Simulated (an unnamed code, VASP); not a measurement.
# Cross-check of Al2O3 (amorphous alumina) between VASP and the unnamed code

One calculation is typed for both programs; each brings its own data sets. How far apart do they land? The structure shown is the start of the unnamed-code relaxation below; VASP solves that cell, so the two are compared at the walk's first step.

Method: plane waves, with VASP 6.6.1 beside it; PBE, in the unnamed code.

## Step 1: Starting point

The cell holds 25 atoms: 10 Al and 15 O. Its edges and angles: a = 6.523 Å, b = 6.523 Å, c = 6.523 Å, α = 90.0°, β = 90.0°, γ = 90.0°. As first built, before any earlier steps moved the atoms or strained the cell (in the runner's words): 25 atoms (10 Al, 15 O) placed at random at 3.05 g/cm^3, melted at 4000 K for 8 ps at fixed volume with the Morse and Coulomb pair potential with partial charges (Pedone, Malavasi, Menziani, Cormack and Segre, J. Phys. Chem. B 110, 11780 (2006)). Quenched from 4000 K to 300 K at 60 K/ps and fixed volume, held 5 ps.

## Step 2: unnamed code: relaxation, PBE

The unnamed code runs on its default PAW (the set named soft_2) files.

The two programs are compared at the cell with which this relaxation starts, whose forces are those of its first step.

input.yaml

```yaml
crystal:
  lattice:
    - [6.523, 0.0, 0.0]
    - [0.0, 6.523, 0.0]
    - [0.0, 0.0, 6.523]
  atoms:
    - { symbol: Al, position: [0.0458, 0.9809, 0.77284] }
    - { symbol: Al, position: [0.44225, 0.03846, 0.53699] }
    - { symbol: Al, position: [0.67502, 0.71776, 0.11025] }
    - { symbol: Al, position: [0.82659, 0.7233, 0.51517] }
    - { symbol: Al, position: [0.69487, 0.35268, 0.7536] }
    - { symbol: Al, position: [0.15607, 0.72812, 0.14528] }
    - { symbol: Al, position: [0.42136, 0.47423, 0.39902] }
    - { symbol: Al, position: [0.16415, 0.2101, 0.16842] }
    - { symbol: Al, position: [0.11282, 0.46904, 0.76434] }
    - { symbol: Al, position: [0.68961, 0.18848, 0.16947] }
    - { symbol: O, position: [0.95468, 0.70106, 0.76485] }
    - { symbol: O, position: [0.67032, 0.45723, 0.00442] }
    - { symbol: O, position: [0.68353, 0.94697, 0.50764] }
    - { symbol: O, position: [0.68201, 0.97841, 0.03134] }
    - { symbol: O, position: [0.4393, 0.23611, 0.28366] }
    - { symbol: O, position: [0.66426, 0.51913, 0.53152] }
    - { symbol: O, position: [0.2098, 0.49038, 0.52576] }
    - { symbol: O, position: [0.16796, 0.97324, 0.01462] }
    - { symbol: O, position: [0.19901, 0.97139, 0.5592] }
    - { symbol: O, position: [0.93166, 0.22744, 0.27091] }
    - { symbol: O, position: [0.43543, 0.70548, 0.23823] }
    - { symbol: O, position: [0.91973, 0.72777, 0.26392] }
    - { symbol: O, position: [0.94771, 0.25216, 0.75902] }
    - { symbol: O, position: [0.4794, 0.23012, 0.71979] }
    - { symbol: O, position: [0.19087, 0.46694, 0.03418] }
kpoints:
  mp_grid: { grid: [1, 1, 1] }
hamiltonian:
  xc: pbe
scf:
  occupations: { method: fixed }
output:
  forces: true
  stress: true
relax:
  f_tol: 0.04
  max_steps: 90
  cell: { stress_tol: 0.1, fix: [alpha, beta, gamma] }
```

Launch:

```sh
dft run input.yaml --threads 8 --pin off --max-ram 15360MiB --backend cpu --events-out ev --progress --plain --runs-dir out
```

Numbers of over 12 decimals in the logs are rounded to 6 here.

What it wrote:

```text
The last accepted step is kept in <dir> (removed where the run ends without a failure and the disk answers)
Engine: dft, x86_64-unknown-linux-gnu
Pseudopotentials: kind: paw
Pseudopotential: Al, paw, valence charge 3, recommended cutoff 420 eV (normal), Al.paw
Pseudopotential: O, paw, valence charge 6, recommended cutoff 420 eV (normal), O.paw
Functional definition: PBE
  parameter kappa = 0.804
  parameter beta = 0.066725
  exchange = pbe_x(kappa = kappa, mu = beta*pi^2/3)
  correlation = pbe_c(beta = beta)
Crystal: 25 atoms, lattice volume = 277.551 Å³
Basis set: ecut = 420 eV, 5449 PW (Γ), exchange–correlation on 90×90×90 points (8 copies of the dense FFT grid, shifted against one another)
Bands: 85, of which v1, the nominal top of the filled ones, is band 60 counted from 1 (59 counted from 0)
Symmetry: 1 space group operations
Space group: P1 (ITA 1), of the structure as read, at distance tolerance 6.5e-5 Å
k-points: 1
Non-local potential: Al, projectors of the file, l = 0: 2, l = 1: 2, l = 2: 1
Non-local potential: O, projectors of the file, l = 0: 2, l = 1: 2, l = 2: 1
PAW form: soft (Blöchl's): semilocal exchange-correlation on the pseudo side does not see the compensation charge
PAW one-centre angular grid: Al, 110 points (default); XC on 64 Gauss nodes
PAW one-centre angular grid: O, 110 points (default); XC on 64 Gauss nodes
Initial density: superposition of atomic densities (neutral atoms: chi_scale 0, normalization atom), corrected by the library's trained network
Initial wavefunctions: pseudopotential atomic-orbital guess
Functional: x = pbe(κ = 0.804, μ = 0.219515), c = pbe(β = 0.066725)
SCF iter   1: F=—  HF=-13913.967794 eV  |F-HF|=—  |Δ(HF+E_count)|=         —  Δρ=5.73e-3  dr2=1.02e-1  ethr=1.77e-3  ⟨swp⟩=5.0  Hψ=296  notcnv=0  defer=23
preconditioner: auto → Resta (q_TF=auto, 2.372 Å⁻¹)  ε∞=3.6  [insulator: Δε(μ)=2.961 eV  Ē_g=15.166 eV  n_scr=80 (ndim 8)  ℏωp=24.4 eV  f_vac=0.023  ε∞_Penn≈3.6]
SCF iter   2: F=—  HF=-13913.949432 eV  |F-HF|=—  |Δ(HF+E_count)|=   1.84e-2  Δρ=2.48e-3  dr2=1.31e-2  ethr=8.47e-5  ⟨swp⟩=2.0  Hψ=143  notcnv=0  defer=23
SCF iter   3: F=—  HF=-13913.950323 eV  |F-HF|=—  |Δ(HF+E_count)|=   8.92e-4  Δρ=1.18e-3  dr2=4.82e-3  ethr=1.09e-5  ⟨swp⟩=3.0  Hψ=117  notcnv=0  defer=10
automatic band count: iteration 3 solves 72 bands in place of 85: the levels show a gap, and the empty bands left out lie too high to hold charge; the band table lists the bands solved (type scf.n_extra_bands for more)
SCF iter   4: F=—  HF=-13913.951741 eV  |F-HF|=—  |Δ(HF+E_count)|=   1.42e-3  Δρ=3.90e-4  dr2=3.50e-4  ethr=4.01e-6  ⟨swp⟩=3.0  Hψ=115  notcnv=0  defer=10
SCF iter   5: F=—  HF=-13913.951802 eV  |F-HF|=—  |Δ(HF+E_count)|=   6.14e-5  Δρ=1.51e-4  dr2=5.81e-5  ethr=2.91e-7  ⟨swp⟩=2.0  Hψ=129  notcnv=0  defer=10
SCF iter   6: F=—  HF=-13913.951943 eV  |F-HF|=—  |Δ(HF+E_count)|=   1.41e-4  Δρ=4.08e-5  dr2=6.41e-6  ethr=4.84e-8  ⟨swp⟩=2.0  Hψ=114  notcnv=0  defer=10
SCF iter   7: F=—  HF=-13913.951956 eV  |F-HF|=—  |Δ(HF+E_count)|=   1.34e-5  Δρ=2.93e-5  dr2=2.02e-6  ethr=5.34e-9  ⟨swp⟩=2.0  Hψ=127  notcnv=0  defer=10
SCF iter   8: F=—  HF=-13913.951957 eV  |F-HF|=—  |Δ(HF+E_count)|=   6.01e-7  Δρ=6.32e-6  dr2=1.33e-7  ethr=1.68e-9  ⟨swp⟩=2.0  Hψ=127  notcnv=0  defer=10
SCF iter   9: F=-13913.951957 eV  HF=-13913.951957 eV  |F-HF|=6.00e-9  |Δ(HF+E_count)|=   2.14e-7  Δρ=2.33e-6  dr2=1.68e-8  ethr=8.33e-11  ⟨swp⟩=4.0  Hψ=241  notcnv=0
SCF 1 converged in 9 iterations: F = -13913.951957 eV  dr2 = 1.68e-8
  greatest PAW one-centre occupation: 0.864 electrons in one spin orbital (limit 2), on the O atom at site 16 (counted from 0), in its partial waves of l = 0
relax step   1: F+E_penalty+E_count = -13913.95195715 eV  Δ(F+E_penalty+E_count) = +0.000e0 eV  max|allowed force component| = 3.006e0 eV/Å  Δτ_max = 0.0000 Å  P = +6.322 GPa  Ω = 277.551 Å³  fix = [alpha, beta, gamma]  reactions: alpha -3.742, beta +2.924, gamma -4.089 GPa/rad  (9 SCF iters, dr2 threshold 1.00e-7 eV, accepted)
[...]
relax step  13: F+E_penalty+E_count = -13917.04621424 eV  Δ(F+E_penalty+E_count) = -4.981e-3 eV  max|allowed force component| = 4.007e-2 eV/Å  Δτ_max = 0.0091 Å  P = +0.022 GPa  Ω = 267.290 Å³  energy of the carried Pulay correction = -2.150e-3 eV  fix = [alpha, beta, gamma]  reactions: alpha -0.115, beta +0.004, gamma -0.003 GPa/rad  (6 SCF iters, dr2 threshold 2.50e-6 eV, accepted)
[...]
relax step  14: F+E_penalty+E_count = -13917.04614171 eV  Δ(F+E_penalty+E_count) = +7.253e-5 eV  max|allowed force component| = 8.936e-3 eV/Å  Δτ_max = 0.0048 Å  P = +0.004 GPa  Ω = 267.367 Å³  energy of the carried Pulay correction = -2.473e-3 eV  fix = [alpha, beta, gamma]  reactions: alpha -0.112, beta +0.000, gamma -0.001 GPa/rad  (6 SCF iters, dr2 threshold 1.00e-7 eV, accepted)
[...]
relax step  15: F+E_penalty+E_count = -13917.05016095 eV  Δ(F+E_penalty+E_count) = -4.019e-3 eV  max|allowed force component| = 8.781e-3 eV/Å  Δτ_max = 0.0000 Å  P = +0.030 GPa  Ω = 267.367 Å³  fix = [alpha, beta, gamma]  reactions: alpha -0.112, beta +0.000, gamma -0.001 GPa/rad  stress off target by 9.53e-2 GPa on what of the cell is left free  SCF on the basis re-selected at this cell (its energy is not comparable with the rows above)  (5 SCF iters)
basis re-selected at this cell: Δ(F+E_penalty+E_count) = -4.019e-3 eV, ΔP = +0.026 GPa vs the last step (what re-selecting the basis moved, of the pressure what is left beyond the Pulay correction that the steps carried, after the strain that the cell walked since its last selection, with what the two solves' SCF thresholds leave and, on support functions, any second-order correction that the steps lacked; it is no m [...]
SCF converged after 5 iterations
Free energy (F): -13917.050161 eV
Harris-Foulkes:  -13917.050161 eV  (|F-HF|=2.23e-9)
Internal energy: -13917.050161 eV  (E = F + TS)
E sigma→0 (E₀):  -13917.050161 eV
Fermi energy:    5.640289 eV
--- Per-component energies (eV) ---
  E_band       = -128.923972
  E_kinetic    = 2929.151775
  E_local      = -6121.253241  (includes V_loc(G=0)·N_el)
  E_nonlocal   = 813.751905
  E_hartree    = 2278.723679
  E_xc         = -1521.079973
  E_vxc        = -1724.458065  (∫ρ·V_xc dr)
  E_paw        = -7054.867777  (= ΣΔE_a)
  E_vpaw       = -583.601715  (= ΣTr[D̂ρ^β])
  E_aug_tail   = 0.037900  (compensation charges beyond the density's cutoff)
  E_ewald      = -5241.514428
  E_smearing   = -0.000000  (= −TS)
  E_closure    = -0.000000  (closes the sum)
  Σ components = -13917.050161   (vs F -13917.050161, Δ=0.00e0)
--- Forces (eV/Å), atoms counted from 1 ---
  atom   1  Al    -0.00000534     0.00164108     0.00137101
  atom   2  Al     0.00011229     0.00097369    -0.00063230
  atom   3  Al     0.00168552     0.00135677     0.00027853
  atom   4  Al    -0.00008246    -0.00360292     0.00197945
  atom   5  Al     0.00016491     0.00080446    -0.00266524
  atom   6  Al    -0.00162179     0.00146861     0.00048118
  atom   7  Al     0.00016976    -0.00105287    -0.00019213
  atom   8  Al    -0.00201413     0.00070824     0.00316342
  atom   9  Al    -0.00024214     0.00087917    -0.00274987
  atom  10  Al     0.00153365     0.00069065     0.00294339
  atom  11  O      0.00005006     0.00317369     0.00004585
  atom  12  O      0.00050589    -0.00209655     0.00049349
  atom  13  O     -0.00160744    -0.00003572     0.00059175
  atom  14  O     -0.00011663     0.00004701    -0.00056837
  atom  15  O      0.00006946    -0.00085448    -0.00137786
  atom  16  O      0.00171188     0.00234892    -0.00241559
  atom  17  O     -0.00178291     0.00243310    -0.00230247
  atom  18  O      0.00021899    -0.00006243    -0.00058865
  atom  19  O      0.00132585     0.00029416     0.00057042
  atom  20  O      0.00051186    -0.00043637    -0.00877934
  atom  21  O     -0.00015182     0.00003177    -0.00078974
  atom  22  O      0.00007857    -0.00229925     0.00483298
  atom  23  O     -0.00002457    -0.00380912     0.00319539
  atom  24  O     -0.00001765    -0.00045069     0.00269701
  atom  25  O     -0.00047956    -0.00203378     0.00045399
  max |Σ_I F_I| component: 1.17e-4 eV/Å
--- Stress (GPa, compression-positive) ---
       -0.008840       0.000714      -0.000152
        0.000714       0.004275       0.112362
       -0.000152       0.112358       0.095279
  P = ⅓ Tr σ = 0.0302 GPa (0.302 kbar)
--- Relaxed structure (13 steps of the walk, 12 accepted, 2 SCFs on fresh bases) ---
  F+E_penalty+E_count = -13917.05016095 eV   max|allowed force component| = 8.781e-3 eV/Å   (the final SCF, on the basis selected at the relaxed cell)
  cell:  # Å, volume = 267.3666 Å³
    - [6.014046, 0, 0]
    - [0, 6.325284, 0]
    - [0, 0, 7.028461]
  atoms:
    - { symbol: Al, position: [-0.067829, 0.967124, 0.794699] }
    - { symbol: Al, position: [0.432176, 0.038147, 0.565878] }
    - { symbol: Al, position: [0.685238, 0.714715, 0.109389] }
    - { symbol: Al, position: [0.932173, 0.729085, 0.504873] }
    - { symbol: Al, position: [0.708294, 0.429230, 0.757171] }
    - { symbol: Al, position: [0.179094, 0.714712, 0.109385] }
    - { symbol: Al, position: [0.432166, 0.485265, 0.428327] }
    - { symbol: Al, position: [0.175763, 0.204944, 0.137593] }
    - { symbol: Al, position: [0.156049, 0.429224, 0.757172] }
    - { symbol: Al, position: [0.688565, 0.204945, 0.137586] }
    - { symbol: O, position: [0.932172, 0.663731, 0.795677] }
    - { symbol: O, position: [0.651168, 0.453307, 0.00967793] }
    - { symbol: O, position: [0.704934, 0.938118, 0.590676] }
    - { symbol: O, position: [0.691115, 0.967647, -0.00467414] }
    - { symbol: O, position: [0.432166, 0.213392, 0.300678] }
    - { symbol: O, position: [0.697640, 0.530803, 0.519118] }
    - { symbol: O, position: [0.166687, 0.530786, 0.519113] }
    - { symbol: O, position: [0.173213, 0.967649, -0.00467012] }
    - { symbol: O, position: [0.159427, 0.938101, 0.590682] }
    - { symbol: O, position: [0.932160, 0.219464, 0.255115] }
    - { symbol: O, position: [0.432166, 0.703165, 0.248658] }
    - { symbol: O, position: [0.932167, 0.726528, 0.244598] }
    - { symbol: O, position: [0.932170, 0.249035, 0.779586] }
    - { symbol: O, position: [0.432171, 0.294480, 0.688450] }
    - { symbol: O, position: [0.213167, 0.453301, 0.00968063] }
```

It took 59 s on 8 threads of Intel Xeon at 2.10GHz (Emerald Rapids), shared host; peak memory 0.4 GiB.

Reading the cycles: dr2 is the Hartree energy of the density residual (eV), the measure of convergence; HF is the Harris–Foulkes estimate of the energy, which meets the free energy F at convergence.

[end of part 1 of 4]

[Lines on the potential files, build, host, timing and source positions are cut from VASP's logs without a mark.]

[Logs are printed without paths, hosts, clocks, repeated set-up lines and the standing remarks that a program may print on its own settings, such as how far it seeks lower states.]

[Hosts, paths, dates, database ids (printed as entryN), source tags and the programs' standing remarks are cut or masked in the printed files.]

[VASP runs that did not converge can be left out without a line of their own.]
